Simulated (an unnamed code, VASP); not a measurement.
# CoGe: VASP beside the unnamed code, part 2 of 2

Wanted: the spread between two codes on one cell, functional and k mesh. The two relaxations start from unlike cells of this crystal (the structure described is the unnamed code's start), so only their ends are compared.

VASP 6.6.1 and the unnamed code.

So far: Starting point; the unnamed code: relaxation of cell and atoms, BLYP.

## Step 3: VASP: relaxation of cell and atoms, BLYP

Level of this step: BLYP, no spin polarisation; plane waves and PAW (Co, Ge_d) (VASP).

Its own start cell and the same functional (in two slightly different forms), mesh and smearing now go to VASP, with its own data sets.

Lines of VASP's logs that name or quote its potential files are left out.

INCAR reads:

```
SYSTEM = CoGe
PREC = Accurate
ENCUT = 600
EDIFF = 1E-07
NELM = 120
ISMEAR = 0
SIGMA = 0.1
LREAL = .FALSE.
ALGO = Normal
GGA = B5
ALDAX = 1
AGGAX = 1
AGGAC = 1
ALDAC = 0
NBANDS = 57
LASPH = .TRUE.
LORBIT = 11
LWAVE = .FALSE.
LCHARG = .FALSE.
ISIF = 3
IBRION = 2
NSW = 80
EDIFFG = -0.005
GGA_COMPAT = .FALSE.
NELMIN = 4
KPAR = 2
```

POSCAR reads:

```
CoGe
1.0
    4.7785216638      0.0000000000      0.0000000000
    0.0000000000      4.7785216638      0.0000000000
    0.0000000000      0.0000000000      4.7785216638
Co Ge
4 4
Direct
    0.1183926310      0.1183926310      0.1183926310
    0.3816072598      0.8816071507      0.6183927402
    0.6183927402      0.3816072598      0.8816071507
    0.8816071507      0.6183927402      0.3816072598
    0.8332134987      0.8332134987      0.8332134987
    0.6667863921      0.1667862829      0.3332136079
    0.3332136079      0.6667863921      0.1667862829
    0.1667862829      0.3332136079      0.6667863921
```

KPOINTS reads:

```
Automatic mesh
0
Gamma
8 8 8
0 0 0
```

PAW data sets: Co and Ge_d (PBE family, release 64).

Started as:

```
mpirun -np 2 vasp_std
```

Numbers of over 12 decimals in the logs are rounded to 6 here.

The program printed:

```text
[banner, memory and clock lines left out]
running    2 mpi-ranks, on    1 nodes
 distrk:  each k-point on    1 cores,    2 groups
 distr:  one band on    1 cores,    1 groups

 POSCAR found type information on POSCAR CoGe
 POSCAR found :  2 types and       8 ions
|                                                                             |
|               ----> ADVICE to this user running VASP <----                  |
|                                                                             |
|     You enforced a specific xc type in the INCAR file but a different       |
|     [... a line on the potential file left out ...]
|     I HOPE YOU KNOW WHAT YOU ARE DOING!                                     |
|                                                                             |

 LDA part: xc-table for (Slater(with rela. corr.)+VWN5), standard interpolation
 POSCAR, INCAR and KPOINTS ok, starting setup
 FFT: planning ... GRIDC
 FFT: planning ... GRID_SOFT
 FFT: planning ... GRID
 WAVECAR not read
 entering main loop
       N       E                     dE             d eps       ncg     rms          rms(c)
DAV:   1     0.108023899381E+04    0.10802E+04   -0.42063E+04  6074   0.463E+03
DAV:   2     0.191217835268E+03   -0.88902E+03   -0.84822E+03  5130   0.110E+03
DAV:   3    -0.230918377728E+02   -0.21431E+03   -0.20483E+03  5138   0.295E+02
DAV:   4    -0.421597957104E+02   -0.19068E+02   -0.18669E+02  5859   0.970E+01
DAV:   5    -0.427356989339E+02   -0.57590E+00   -0.57389E+00  5651   0.189E+01    0.177E+01
DAV:   6    -0.482452360815E+02   -0.55095E+01   -0.53877E+01  6612   0.656E+01    0.244E+01
DAV:   7    -0.394704382543E+02    0.87748E+01   -0.29779E+01  5684   0.514E+01    0.351E+00
DAV:   8    -0.395325321756E+02   -0.62094E-01   -0.22558E+00  5698   0.666E+00    0.201E+00
DAV:   9    -0.394923089218E+02    0.40223E-01   -0.19097E-01  5974   0.415E+00    0.358E-01
DAV:  10    -0.394930121729E+02   -0.70325E-03   -0.20846E-02  6231   0.125E+00    0.157E-01
DAV:  11    -0.394930617758E+02   -0.49603E-04   -0.17104E-03  6677   0.412E-01    0.712E-02
DAV:  12    -0.394930804031E+02   -0.18627E-04   -0.16905E-04  6774   0.111E-01    0.207E-02
DAV:  13    -0.394930775224E+02    0.28807E-05   -0.18639E-05  7774   0.292E-02    0.466E-03
DAV:  14    -0.394930772661E+02    0.25630E-06   -0.22383E-06  6003   0.144E-02    0.119E-03
DAV:  15    -0.394930772396E+02    0.26525E-07   -0.12653E-07  3120   0.330E-03
   1 F= -.39493077E+02 E0= -.39486089E+02  d E =-.394931E+02
[...]
2 F= -.39493073E+02 E0= -.39486093E+02  d E =0.381879E-05
[...]
3 F= -.39493076E+02 E0= -.39486094E+02  d E =0.985317E-06
[...]
4 F= -.39493077E+02 E0= -.39486094E+02  d E =-.828895E-07
[...]
5 F= -.39493077E+02 E0= -.39486094E+02  d E =0.614764E-06
[...]
6 F= -.39493077E+02 E0= -.39486094E+02  d E =0.223283E-06
[...]
7 F= -.39493077E+02 E0= -.39486094E+02  d E =0.433070E-06
 curvature:  -0.03 expect dE=-0.463E-06 dE for cont linesearch -0.314E-07
 ZBRENT: accuracy reached
 trial: gam= 0.00000 g(F)=  0.668E-05 g(S)=  0.740E-05 ort =-0.441E-05 (trialstep = 0.941E+00)
 search vector abs. value=  0.141E-04
 bond charge predicted
       N       E                     dE             d eps       ncg     rms          rms(c)
DAV:   1    -0.394932218384E+02   -0.14502E-03   -0.29849E-03  6013   0.526E-01    0.906E-02
DAV:   2    -0.394932717255E+02   -0.49887E-04   -0.10643E-03  5920   0.331E-01    0.990E-02
DAV:   3    -0.394931018296E+02    0.16990E-03   -0.53716E-04  5673   0.242E-01    0.314E-02
DAV:   4    -0.394930849078E+02    0.16922E-04   -0.50996E-05  6787   0.644E-02    0.610E-03
DAV:   5    -0.394930839465E+02    0.96131E-06   -0.42227E-06  6159   0.237E-02    0.349E-03
DAV:   6    -0.394930835151E+02    0.43137E-06   -0.43254E-07  4641   0.716E-03    0.111E-03
DAV:   7    -0.394930835292E+02   -0.14077E-07   -0.27894E-08  2597   0.185E-03
   8 F= -.39493084E+02 E0= -.39486092E+02  d E =-.672267E-05
 trial-energy change:   -0.000007  1 .order   -0.000004   -0.000013    0.000004
 step:   0.8014(harm=  0.7093)  dis= 0.00013  next Energy=   -39.493084 (dE=-0.704E-05)
 reached required accuracy - stopping structural energy minimisation
```

Hardware: 2 MPI ranks of Intel Xeon Platinum 8259CL at 2.50GHz (Skylake/Cascade Lake), shared host.

Parts of OUTCAR (step 3):

```text
ion  position               nearest neighbor table
   1  0.118  0.118  0.118-   5 2.36   6 2.40   7 2.40   8 2.40   7 2.82   8 2.82   6 2.82   3 2.93
                             4 2.93   2 2.93   2 2.93   4 2.93   3 2.93
   2  0.382  0.882  0.618-   6 2.36   5 2.40   7 2.40   8 2.40   7 2.82   8 2.82   5 2.82   3 2.93
                             4 2.93   1 2.93   4 2.93   3 2.93   1 2.93
   3  0.618  0.382  0.882-   7 2.36   5 2.40   8 2.40   6 2.40   8 2.82   6 2.82   5 2.82   2 2.93
                             4 2.93   1 2.93   2 2.93   4 2.93   1 2.93
   4  0.882  0.618  0.382-   8 2.36   5 2.40   6 2.40   7 2.40   6 2.82   7 2.82   5 2.82   2 2.93
                             3 2.93   1 2.93   2 2.93   3 2.93   1 2.93
   5  0.833  0.833  0.833-   1 2.36   2 2.40   3 2.40   4 2.40   3 2.82   4 2.82   2 2.82
   6  0.667  0.167  0.333-   2 2.36   1 2.40   4 2.40   3 2.40   4 2.82   3 2.82   1 2.82
   7  0.333  0.667  0.167-   3 2.36   1 2.40   2 2.40   4 2.40   2 2.82   4 2.82   1 2.82
   8  0.167  0.333  0.667-   4 2.36   1 2.40   3 2.40   2 2.40   3 2.82   2 2.82   1 2.82

  LATTYP: Found a simple cubic cell.
 ALAT       =     4.7785216638

 Subroutine GETGRP returns: Found 12 space group operations
 (whereof  3 operations were pure point group operations)

The static configuration has the point symmetry C_3 .
 The point group associated with its full space group is T   .

 Found     45 irreducible k-points:

   k-points           NKPTS =     45   k-points in BZ     NKDIM =     45   number of bands    NBANDS=     57

   dimension x,y,z NGX =    40 NGY =   40 NGZ =   40
   dimension x,y,z NGXF=    80 NGYF=   80 NGZF=   80

   ENCUT  =  600.0 eV  44.10 Ry    6.64 a.u.   9.54  9.54  9.54*2*pi/ulx,y,z

   NELECT =      92.0000    total number of electrons

 k-points in reciprocal lattice and weights: Automatic mesh
   0.00000000  0.00000000  0.00000000       0.002
   0.12500000  0.00000000  0.00000000       0.012
   0.25000000  0.00000000  0.00000000       0.012
   0.37500000  0.00000000  0.00000000       0.012
   0.50000000  0.00000000  0.00000000       0.006
   0.12500000  0.12500000  0.00000000       0.023
   0.25000000  0.12500000  0.00000000       0.023
  -0.12500000  0.25000000  0.00000000       0.023
   0.37500000  0.12500000  0.00000000       0.023
[...]
0.50000000  0.50000000  0.37500000       0.012
   0.50000000  0.50000000  0.50000000       0.002

 average (electrostatic) potential at core
       1 -78.8684       2 -78.8684       3 -78.8684       4 -78.8684       5 -70.0211
       6 -70.0211       7 -70.0211       8 -70.0211

 E-fermi :   9.3203

 k-point     1 :       0.0000    0.0000    0.0000
  band No.  band energies     occupation
    ...
     43       8.6842      2.00000
     44       8.6842      2.00000
     45       9.1959      1.92140
     46       9.1959      1.92139
     47       9.1959      1.92139
     48      11.0798      0.00000
     49      11.0798      0.00000
     50      11.0798      0.00000
     51      11.8759      0.00000
     52      11.8759      0.00000
    ...

 k-point     2 :       0.1250    0.0000    0.0000
  band No.  band energies     occupation
    ...
     42       8.6614      2.00000
     43       8.6850      2.00000
     44       8.7900      2.00000
     45       9.0693      1.99961
     46       9.1735      1.96213
     47       9.4191      0.16214
     48      10.6533      0.00000
     49      10.9018      0.00000
     50      11.1820      0.00000
     51      11.4268      0.00000
    ...

 k-point     3 :       0.2500    0.0000    0.0000
  band No.  band energies     occupation
    ...
     42       8.6047      2.00000
     43       8.6927      2.00000
     44       8.8944      2.00000
     45       8.9695      2.00000
     46       9.1123      1.99673
     47       9.9169      0.00000
     48      10.3499      0.00000
     49      10.5994      0.00000
     50      10.8013      0.00000
     51      10.9303      0.00000
    ...

  Total       -0.0211544     -0.0211544     -0.0211544     -0.0000000     -0.0000000      0.0000000
  in kB       -0.3106257     -0.3106257     -0.3106257     -0.0000000     -0.0000000      0.0000000
  external PRESSURE =      -0.3106257 kB  Pullay stress =       0.0000000 kB

  energy-cutoff  :      600.00
  volume of cell :      109.11
      direct lattice vectors                 reciprocal lattice vectors
     4.778499712  0.000000000  0.000000000     0.209270704  0.000000000  0.000000000
    -0.000000000  4.778499712  0.000000000     0.000000000  0.209270704  0.000000000
     0.000000000 -0.000000000  4.778499712     0.000000000  0.000000000  0.209270704

 POSITION                                       TOTAL-FORCE (eV/Angst)
 -----------------------------------------------------------------------------------
      0.56599      0.56599      0.56599         0.001593      0.001593      0.001593
      1.82326      4.21250      2.95524        -0.001593     -0.001593      0.001593
      2.95524      1.82326      4.21250         0.001593     -0.001593     -0.001593
      4.21250      2.95524      1.82326        -0.001593      0.001593     -0.001593
      3.98146      3.98146      3.98146        -0.000100     -0.000100     -0.000100
      3.18629      0.79704      1.59221         0.000100      0.000100     -0.000100
      1.59221      3.18629      0.79704        -0.000100      0.000100      0.000100
      0.79704      1.59221      3.18629         0.000100     -0.000100      0.000100
 -----------------------------------------------------------------------------------
    total drift:                                0.000304      0.000416      0.000101

  FREE ENERGIE OF THE ION-ELECTRON SYSTEM (eV)
  ---------------------------------------------------
  free  energy   TOTEN  =       -39.4930835292 eV

  energy  without entropy=      -39.4790998541  energy(sigma->0) =      -39.48609169

 reached required accuracy - stopping structural energy minimisation

 total charge
# of ion       s       p       d       tot
------------------------------------------
    1        0.362   0.422   7.520   8.305
    2        0.362   0.422   7.520   8.305
    3        0.362   0.422   7.520   8.305
    4        0.362   0.422   7.520   8.305
    5        1.148   1.169  10.091  12.408
    6        1.148   1.169  10.091  12.408
    7        1.148   1.169  10.091  12.408
    8        1.148   1.169  10.091  12.408
--------------------------------------------------
tot          6.041   6.364  70.444  82.849

[... 3 further parts left out ...]
```

The run keeps the 12 symmetry operations of its start, so it cannot find a distortion of lower symmetry.

## Step 4: Side by side

Known differences besides the potentials themselves: the data sets hold 124 valence electrons in the unnamed code (on its default PAW (the set named soft_2) files) and 92 in VASP; the cutoff is 420 eV in the unnamed code and 600 eV in VASP; the unnamed code makes its cores anew for this functional, VASP keeps those of its PBE data sets; VASP's log shows a relativistic correction to its local exchange, the unnamed code's none; the unnamed code adds a Pulay correction to the stress that steers its cell, VASP none. Total energies have different zeros and are not compared.

Both answers:

```
                                         quantity  unnamed   VASP  difference
                                      volume (Å³)  109.16  109.11     +0.05 %
edge a after relaxation, in the typed setting (Å)   4.779   4.779     +0.01 %
```

## Step 5: Summary of results

| Item | Value |
| --- | --- |
| difference in volume (relaxation of cell and atoms, BLYP) | 0.047 % |

**Reading.** The difference in volume is 0.047 % (relaxation of cell and atoms, BLYP), within the 1.2 % picked in this series as the mark of a large difference, as far as the stopping tolerances let one tell. The data sets hold unlike numbers of valence electrons (124 in the unnamed code and 92 in VASP), so part of the differences may come from the potentials. 1 further pair of this series is not shown here. How closely two codes agree says nothing of how well the functional describes the real material.

[Lines on the potential files, build, host, timing and source positions are cut from VASP's logs without a mark.]

[Logs are printed without paths, hosts, clocks, repeated set-up lines and the standing remarks that a program may print on its own settings, such as how far it seeks lower states.]

[Hosts, paths, dates, database ids (printed as entryN), source tags and the programs' standing remarks are cut or masked in the printed files.]

[VASP runs that did not converge can be left out without a line of their own.]
